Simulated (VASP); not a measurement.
# Ca3SbP (P4/mmm) in VASP: notebook

The runs below take Ca3SbP through single point, with PBEsol.

All numbers are computed with VASP 6.6.1; they aren't measurements. Logs are shortened: lines on timing, memory, paths and dates and some standing lists are left out, and cuts for length are marked.

**1. The cell of the first run**

The structure is tetragonal, space group P4/mmm (No. 123). Conventional cell: a = 5.382 Å, b = 5.382 Å, c = 5.921 Å, α = 90.00°, β = 90.00°, γ = 90.00°. Ca (site symmetry mmm) has 2 P at 2.69 Å as nearest neighbours. Ca (site symmetry 4/mmm) is surrounded by 2 P at 2.96 Å. Sb (site symmetry 4/mmm) is surrounded by 12 Ca at 3.81 to 4.00 Å. Around P (site symmetry 4/mmm) lie 6 Ca at 2.69 to 2.96 Å.

The cell comes from a database or a generator and needn't be the stable form of this composition.

**2. Single point, PBEsol (strain +0.1000 x Voigt [0, 0, 1, 0, 0, 0], atoms carried along)**

INCAR reads:

```
PREC     = Accurate       # precision mode
ENCUT    = 520            # plane-wave cutoff, eV
EDIFF    = 1E-6           # SCF threshold, eV
ISMEAR   = 0              # smearing method
SIGMA    = 0.05           # smearing width, eV
LREAL    = False          # projectors in reciprocal space
LASPH    = True           # aspherical terms in the spheres
NELM     = 100            # most SCF steps
ALGO     = Fast           # electronic algorithm
ISIF     = 2              # what is computed and relaxed
LWAVE    = False          # write WAVECAR
LCHARG   = False          # write CHGCAR
GGA      = PS             # functional
NBANDS   = 28             # bands
```

KPOINTS reads:

```
Automatic mesh
0
Gamma
  6 6 6
```

POSCAR reads:

```
Ca3SbP
1.0
    5.3824437700      0.0000000000      0.0000000000
    0.0000000000      5.3824437700      0.0000000000
    0.0000000000      0.0000000000      5.9206881470
Ca Sb P
3 1 1
Direct
    0.0000000000      0.5000000000      0.5000000000
    0.5000000000      0.0000000000      0.5000000000
    0.5000000000      0.5000000000      0.0000000000
    0.0000000000      0.0000000000      0.0000000000
    0.5000000000      0.5000000000      0.5000000000
```

Potentials or basis: VASP PAW PBE potentials, release 64 (Ca_sv, Sb, P).

The run is started by

```sh
cat potpaw_PBE.64/Ca_sv/POTCAR potpaw_PBE.64/Sb/POTCAR potpaw_PBE.64/P/POTCAR > POTCAR
mpirun -np 1 vasp_std > vasp.out
```

OUTCAR:

```text
PREC = Accurate
   ENCUT = 520
   EDIFF = 1E-6
   ISMEAR = 0
   LREAL = False
   LASPH = True
   NELM = 100
   ISIF = 2
   GGA = PS

 ion  position               nearest neighbor table
   1  0.000  0.500  0.500-   5 2.69   5 2.69
   2  0.500  0.000  0.500-   5 2.69   5 2.69
   3  0.500  0.500  0.000-   5 2.96   5 2.96
   4  0.000  0.000  0.000-
   5  0.500  0.500  0.500-   1 2.69   2 2.69   2 2.69   1 2.69   3 2.96   3 2.96

  LATTYP: Found a simple tetragonal cell.
 ALAT       =     5.3824437700
 C/A-ratio  =     1.1000000000

  Lattice vectors:

 A1 = (   5.3824437700,   0.0000000000,   0.0000000000)
 A2 = (   0.0000000000,   5.3824437700,   0.0000000000)
 A3 = (   0.0000000000,   0.0000000000,   5.9206881470)

Analysis of symmetry for initial positions (statically):
=====================================================================
 Subroutine PRICEL returns:
 Original cell was already a primitive cell.

 Routine SETGRP: Setting up the symmetry group for a
 simple tetragonal supercell.

 Subroutine GETGRP returns: Found 16 space group operations
 (whereof 16 operations were pure point group operations)
 out of a pool of 16 trial point group operations.

The static configuration has the point symmetry D_4h.

Analysis of symmetry for dynamics (positions and initial velocities):
=====================================================================
 Subroutine PRICEL returns:
 Original cell was already a primitive cell.

 Routine SETGRP: Setting up the symmetry group for a
 simple tetragonal supercell.

 Subroutine GETGRP returns: Found 16 space group operations
 (whereof 16 operations were pure point group operations)
 out of a pool of 16 trial point group operations.

The dynamic configuration has the point symmetry D_4h.

 Subroutine INISYM returns: Found 16 space group operations
 (whereof 16 operations are pure point group operations),
 and found     1 'primitive' translations

----------------------------------------------------------------------------------------

                                     Primitive cell

  volume of cell :     171.5265

  direct lattice vectors                    reciprocal lattice vectors
     5.382443770  0.000000000  0.000000000     0.185789214  0.000000000  0.000000000
     0.000000000  5.382443770  0.000000000     0.000000000  0.185789214  0.000000000
     0.000000000  0.000000000  5.920688147     0.000000000  0.000000000  0.168899286

  length of vectors
     5.382443770  5.382443770  5.920688147     0.185789214  0.185789214  0.168899286

  position of ions in fractional coordinates (direct lattice)
     0.000000000  0.500000000  0.500000000
     0.500000000  0.000000000  0.500000000
     0.500000000  0.500000000  0.000000000
     0.000000000  0.000000000  0.000000000
     0.500000000  0.500000000  0.500000000

  ion indices of the primitive-cell ions
   primitive index   ion index
                 1           1
                 2           2
                 3           3
                 4           4
                 5           5

----------------------------------------------------------------------------------------

 KPOINTS: Automatic mesh

Automatic generation of k-mesh.
 Grid dimensions read from file:
 generate k-points for:    6    6    6

 Generating k-lattice:

  Cartesian coordinates                     Fractional coordinates (reciprocal lattice)
     0.030964869  0.000000000  0.000000000     0.166666667  0.000000000  0.000000000
     0.000000000  0.030964869  0.000000000     0.000000000  0.166666667  0.000000000
     0.000000000  0.000000000  0.028149881     0.000000000  0.000000000  0.166666667

  Length of vectors
     0.030964869  0.030964869  0.028149881

  Shift w.r.t. Gamma in fractional coordinates (k-lattice)
     0.000000000  0.000000000  0.000000000

 Subroutine IBZKPT returns following result:
 ===========================================

 Found     40 irreducible k-points:

 Following reciprocal coordinates:
            Coordinates               Weight
  0.000000  0.000000  0.000000      1.000000
  0.166667  0.000000  0.000000      4.000000
  0.333333  0.000000  0.000000      4.000000
  0.500000  0.000000  0.000000      2.000000
  0.166667  0.166667  0.000000      4.000000
  0.333333  0.166667  0.000000      8.000000
[... 16 lines left out ...]
  0.333333  0.000000  0.333333      8.000000
  0.500000  0.000000  0.333333      4.000000
 [... further k-points ...]
   k-points           NKPTS =     40   k-points in BZ     NKDIM =     40   number of bands    NBANDS=     28
   number of dos      NEDOS =    301   number of ions     NIONS =      5
   total plane-waves  NPLWV =  76800
   dimension x,y,z NGX =    40 NGY =   40 NGZ =   48
   dimension x,y,z NGXF=    80 NGYF=   80 NGZF=   96
   ions per type =               3   1   1
   NGX,Y,Z   is equivalent  to a cutoff of  12.35, 12.35, 13.48 a.u.
   NGXF,Y,Z  is equivalent  to a cutoff of  24.71, 24.71, 26.96 a.u.
 SYSTEM =  unknown system
   PREC   = accura    normal or accurate (medium, high low for compatibility)
   ISTART =      0    job   : 0-new  1-cont  2-samecut
   ICHARG =      2    charge: 1-file 2-atom 10-const
   ISPIN  =      1    spin polarized calculation?
   LNONCOLLINEAR =      F non collinear calculations
   LSORBIT =      F    spin-orbit coupling
   LASPH  =      T    aspherical Exc in radial PAW
   ENCUT  =  520.0 eV  38.22 Ry    6.18 a.u.  10.01 10.01 11.01*2*pi/ulx,y,z
   NELM   =    100;   NELMIN=  2; NELMDL= -5     # of ELM steps
   EDIFF  = 0.1E-05   stopping-criterion for ELM
   LREAL  =      F    real-space projection
   EDIFFG = 0.1E-04   stopping-criterion for IOM
   NSW    =      0    number of steps for IOM
   IBRION =     -1    ionic relax: 0-MD 1-quasi-New 2-CG
   NFREE  =      0    steps in history (QN), initial steepest desc. (CG)
   ISIF   =      2    stress and relaxation
   ISYM   =      2    0-nonsym 1-usesym 2-fastsym
   POTIM  = 0.5000    time-step for ionic-motion
   TEBEG  =    0.0;   TEEND  =   0.0 temperature during run
   PSTRESS=    0.0 pullay stress
   NELECT =      40.0000    total number of electrons
   NUPDOWN=      -1.0000    fix difference up-down
   EMIN   =  10.00;   EMAX   =-10.00  energy-range for DOS
   EFERMI =   0.00;   METHOD = LEGACY
   ISMEAR =     0;   SIGMA  =   0.05  broadening in eV -4-tet -1-fermi 0-gaus
   EFERMI_NEDOS =   21; number of points for ismear=-14 and -15
   IALGO  =     68    algorithm
   IMIX   =      4    mixing-type and parameters
     AMIX     =   0.40;   BMIX     =  1.00
     AMIX_MAG =   1.60;   BMIX_MAG =  1.00
  volume/ion in A,a.u.               =      34.31       231.50
  Fermi-wavevector in a.u.,A,eV,Ry     =   1.007669  1.904218 13.815304  1.015396
  Thomas-Fermi vector in A             =   2.140488
   LORBIT       =      0    0 simple, 1 ext, 2 COOP (PROOUT), +10 PAW based schemes
   GGA     = PS    functional components
   LHFCALC =     F    Hartree Fock is set to
   AEXX    =    0.0000 exact exchange contribution
   IVDW    =     0    specifies the selected vdW correction
   LEPSILON=     F    determine dielectric tensor
   LRPA    =     F    only Hartree local field effects (RPA)
 non-spin polarized calculation
 RMM-DIIS sequential band-by-band and
 Gauss-broadening in eV      SIGMA  =   0.05
  energy-cutoff  :      520.00
  volume of cell :      171.53
 maximum number of plane-waves:      4660
   NGX = 21   NGY = 21   NGZ = 23

 number of electron      39.9999997 magnetization

 Free energy of the ion-electron system (eV)
  ---------------------------------------------------
  ext. energy  EPLUGINS =         0.00000000
  ---------------------------------------------------
  free energy    TOTEN  =       -21.19800284 eV

  energy without entropy =      -21.19774816  energy(sigma->0) =      -21.19787550

 E-fermi :   2.8316     XC(G=0):  -8.3320

 val. band max:        2.7932477296   @ k =   0.0000   0.0000   0.0000
 cond. band min:       2.8524724850   @ k =   0.0000   0.0000   0.0000
 fundamental gap:      0.0592247555
 Fermi energy:         2.8316250675

 k-point     1 :       0.0000    0.0000    0.0000
  band No.  band energies     occupation
      1     -38.7172      2.00000
      2     -38.3662      2.00000
      3     -38.3512      2.00000
      4     -19.8062      2.00000
      5     -19.8062      2.00000
      6     -19.7380      2.00000
[... 20 lines left out ...]
     27       5.9180      0.00000
     28       6.2258      0.00000

 k-point     2 :       0.1667    0.0000    0.0000
  band No.  band energies     occupation
      1     -38.7172      2.00000
      2     -38.3652      2.00000
      3     -38.3522      2.00000
      4     -19.8062      2.00000
      5     -19.8061      2.00000
      6     -19.7369      2.00000
[... 20 lines left out ...]
     27       5.9846      0.00000
     28       6.3480      0.00000

 k-point     3 :       0.3333    0.0000    0.0000
  band No.  band energies     occupation
      1     -38.7172      2.00000
      2     -38.3624      2.00000
      3     -38.3549      2.00000
      4     -19.8063      2.00000
      5     -19.8058      2.00000
      6     -19.7347      2.00000
[... 20 lines left out ...]
     27       5.7957      0.00000
     28       5.9612      0.00000

 k-point     4 :       0.5000    0.0000    0.0000
  band No.  band energies     occupation
      1     -38.7172      2.00000
      2     -38.3587      2.00000
      3     -38.3586      2.00000
      4     -19.8063      2.00000
      5     -19.8057      2.00000
      6     -19.7335      2.00000
[... 578 lines left out ...]
     27       5.9176      0.00000
     28       5.9643      0.00000

 k-point    23 :       0.3333    0.0000    0.3333
  band No.  band energies     occupation
      1     -38.7171      2.00000
      2     -38.3625      2.00000
      3     -38.3549      2.00000
      4     -19.8076      2.00000
      5     -19.8045      2.00000
      6     -19.7369      2.00000
[... 20 lines left out ...]
     27       5.8384      0.00000
     28       6.2968      0.00000

 k-point    24 :       0.5000    0.0000    0.3333
  band No.  band energies     occupation
      1     -38.7171      2.00000
      2     -38.3587      2.00000
      3     -38.3586      2.00000
      4     -19.8085      2.00000
      5     -19.8045      2.00000
      6     -19.7379      2.00000
[... 20 lines left out ...]
     27       5.8873      0.00000
     28       6.0631      0.00000

 [... further k-points ...]

------------------------ aborting loop because EDIFF is reached ----------------------------------------

  FORCE on cell =-STRESS in cart. coord.  units (eV):
  Direction    XX          YY          ZZ          XY          YZ          ZX
  --------------------------------------------------------------------------------------
  -------------------------------------------------------------------------------------
  Total       -1.8356902     -1.8356902     -7.8919582      0.0000000      0.0000000      0.0000000
  in kB      -17.1466304    -17.1466304    -73.7164091      0.0000000      0.0000000      0.0000000
  external PRESSURE =     -36.0032233 kB  Pullay stress =       0.0000000 kB

 VOLUME and BASIS-vectors are now :
 -----------------------------------------------------------------------------
  energy-cutoff  :      520.00
  volume of cell :      171.53
      direct lattice vectors                 reciprocal lattice vectors
     5.382443770  0.000000000  0.000000000     0.185789214  0.000000000  0.000000000
     0.000000000  5.382443770  0.000000000     0.000000000  0.185789214  0.000000000
     0.000000000  0.000000000  5.920688147     0.000000000  0.000000000  0.168899286

 POSITION                                       TOTAL-FORCE (eV/Angst)
 -----------------------------------------------------------------------------------
      0.00000      2.69122      2.96034         0.000000      0.000000      0.000000
      2.69122      0.00000      2.96034         0.000000      0.000000      0.000000
      2.69122      2.69122      0.00000         0.000000      0.000000      0.000000
      0.00000      0.00000      0.00000         0.000000      0.000000      0.000000
      2.69122      2.69122      2.96034         0.000000      0.000000      0.000000
 -----------------------------------------------------------------------------------
    total drift:                                0.000000     -0.000000     -0.000000

  FREE ENERGIE OF THE ION-ELECTRON SYSTEM (eV)
  ---------------------------------------------------
  free  energy   TOTEN  =       -21.1980028379 eV

  energy  without entropy=      -21.1977481627  energy(sigma->0) =      -21.19787550
```

Run time: 3.6 min. Hardware: 1 thread of AMD EPYC 9R45 (Zen 5), shared host; peak memory 0.35 GiB.

What came out:

- Free energy: -21.1980 eV
- Pressure: -3.6 GPa
- Band gap on the k mesh: 0.06 eV, direct

Stress tensor (GPa, compression positive):
```
-1.71  0.00  0.00
 0.00 -1.71  0.00
 0.00  0.00 -7.37
```

Caveat: the PAW data sets were made with another functional, which shifts forces and pressure a little; spin-orbit coupling is left out, which moves the levels of the heavy elements. A k mesh can miss the band edges.

**3. Single point, PBEsol (strain +0.0250 x Voigt [0, 0, 1, 0, 0, 0], atoms carried along)**

INCAR reads:

```
SYSTEM = Ca3SbP
ALGO = Fast
EDIFF = 1E-7
ENCUT = 520
GGA = PS
ISIF = 2
ISMEAR = 0
LASPH = .True.
LCHARG = .False.
LREAL = .False.
LWAVE = .False.
NBANDS = 28
NELM = 100
PREC = Accurate
SIGMA = 0.05
```

KPOINTS reads:

```
k-points
0
Gamma
  6 6 6
  0 0 0
```

POSCAR: that of step 2 with these lines changed.

```diff
@@ -4,3 +4,3 @@
     0.0000000000      5.3824437700      0.0000000000
-    0.0000000000      0.0000000000      5.9206881470
+    0.0000000000      0.0000000000      5.5170048642
 Ca Sb P
```

Potentials or basis: VASP PAW PBE potentials, release 64 (Ca_sv, Sb, P).

The run is started by

```sh
cat potpaw_PBE.64/Ca_sv/POTCAR potpaw_PBE.64/Sb/POTCAR potpaw_PBE.64/P/POTCAR > POTCAR
mpirun -np 1 vasp_std > vasp.out
```

Wall time 3.5 min (1 thread of AMD EPYC 9R45 (Zen 5), shared host); peak memory 0.33 GiB.

The run converged. Its results:

```yaml
Free_energy: -21.6109 eV
Pressure: -2.1 GPa
Band_gap_on_the_k_mesh: 0.45 eV, direct
```

Stress tensor (GPa, compression positive):
```
-1.40  0.00  0.00
 0.00 -1.40  0.00
 0.00  0.00 -3.45
```

Levels at points of the mesh, in eV from the valence-band top:
| k point | band 16 | band 17 | band 18 | band 19 | band 20 | band 21 | band 22 | band 23 | band 24 | band 25 |
| --- | --- | --- | --- | --- | --- | --- | --- | --- | --- | --- |
| (0.00, 0.00, 0.00) | -1.78 | -1.78 | -0.06 | 0.00 | 0.00 | 0.45 | 0.62 | 0.68 | 1.02 | 1.02 |
| (0.50, 0.00, 0.00) | -2.32 | -1.81 | -1.69 | -1.02 | -0.91 | 1.33 | 1.44 | 1.60 | 2.58 | 2.64 |
| (0.50, 0.50, 0.00) | -3.35 | -1.98 | -1.27 | -1.27 | -0.94 | 1.68 | 1.68 | 1.74 | 1.88 | 2.68 |
| (0.00, 0.00, 0.50) | -2.33 | -1.66 | -1.66 | -0.91 | -0.91 | 1.29 | 1.49 | 1.66 | 2.47 | 2.65 |
| (0.50, 0.00, 0.50) | -3.36 | -1.84 | -1.24 | -1.23 | -0.87 | 1.70 | 1.72 | 1.76 | 2.00 | 2.57 |
| (0.50, 0.50, 0.50) | -3.14 | -3.13 | -1.65 | -1.65 | -1.62 | 1.87 | 1.87 | 2.00 | 2.67 | 2.81 |

Caveat: the PAW data sets were made with another functional, which shifts forces and pressure a little; spin-orbit coupling is left out, which moves the levels of the heavy elements. A k mesh can miss the band edges.

**4. Single point, PBEsol (strain -0.0500 x Voigt [0, 0, 1, 0, 0, 0], atoms carried along)**

INCAR reads:

```
  ALGO = Fast
  EDIFF = 1E-6
  ENCUT = 520
  GGA = PS
  ISIF = 2
  ISMEAR = 0
  LASPH = T
  LCHARG = F
  LREAL = F
  LWAVE = F
  NBANDS = 28
  NELM = 100
  PREC = Accurate
  SIGMA = 0.05
```

KPOINTS reads:

```
k-points
0
Gamma
  6 6 6
```

POSCAR: that of step 3 with these lines changed.

```diff
@@ -4,3 +4,3 @@
     0.0000000000      5.3824437700      0.0000000000
-    0.0000000000      0.0000000000      5.5170048642
+    0.0000000000      0.0000000000      5.1133215815
 Ca Sb P
```

The run is started by

```sh
cat potpaw_PBE.64/Ca_sv/POTCAR potpaw_PBE.64/Sb/POTCAR potpaw_PBE.64/P/POTCAR > POTCAR
mpirun -np 1 vasp_std > vasp.out
```

It took 2.9 min on 1 thread of AMD EPYC 9R45 (Zen 5), shared host; peak memory 0.31 GiB.

It converged, with:

```yaml
Free_energy: -21.5884 eV
Pressure: 1.0 GPa
Band_gap_on_the_k_mesh: 0.32 eV, direct
```

Stress tensor (GPa, compression positive):
```
-0.98  0.00  0.00
 0.00 -0.98  0.00
 0.00  0.00  4.99
```

Levels at points of the mesh, in eV from the valence-band top:
```tsv
k point	band 16	band 17	band 18	band 19	band 20	band 21	band 22	band 23	band 24	band 25
(0.00, 0.00, 0.00)	-2.09	-1.71	-0.18	-0.18	0.00	0.32	0.39	0.75	0.77	0.81
(0.50, 0.00, 0.00)	-2.65	-1.92	-1.60	-1.29	-1.03	1.09	1.27	1.75	2.39	2.52
(0.50, 0.50, 0.00)	-3.67	-1.79	-1.46	-1.46	-1.03	1.61	1.66	1.66	2.19	2.54
(0.00, 0.00, 0.50)	-2.63	-2.00	-2.00	-1.28	-1.28	1.17	1.32	1.45	2.51	2.51
(0.50, 0.00, 0.50)	-3.63	-2.17	-1.55	-1.52	-1.22	1.51	1.59	1.74	1.91	2.45
(0.50, 0.50, 0.50)	-3.43	-3.43	-1.94	-1.89	-1.89	1.62	1.92	1.92	2.64	2.70
```

Caveat: the PAW data sets were made with another functional, which shifts forces and pressure a little; spin-orbit coupling is left out, which moves the levels of the heavy elements. A k mesh can miss the band edges.

**5. The runs side by side**

| cell | further INCAR settings | gap on the mesh (eV) | pressure (GPa) |
| --- | --- | --- | --- |
| strain +0.1000 x Voigt [0, 0, 1, 0, 0, 0], atoms carried along | ALGO = Fast; EDIFF = 1e-06; NBANDS = 28 | 0.06 | -3.6 |
| strain +0.0250 x Voigt [0, 0, 1, 0, 0, 0], atoms carried along | ALGO = Fast; EDIFF = 1e-07; NBANDS = 28 | 0.45 | -2.1 |
| strain -0.0500 x Voigt [0, 0, 1, 0, 0, 0], atoms carried along | ALGO = Fast; EDIFF = 1e-06; NBANDS = 28 | 0.32 | 1.0 |

Alike in all rows: task single point; level PBEsol; potentials or basis VASP PAW PBE potentials, release 64 (Ca_sv, Sb, P); no spin polarisation; k mesh 6 × 6 × 6; cutoff (eV) 520; smearing gaussian 0.05 eV.

Caveats: the PAW data sets were made with another functional, which shifts forces and pressure a little; spin-orbit coupling is left out, which moves the levels of the heavy elements.

Total energies depend on the potentials used, so only differences within one code and one set of settings carry meaning.
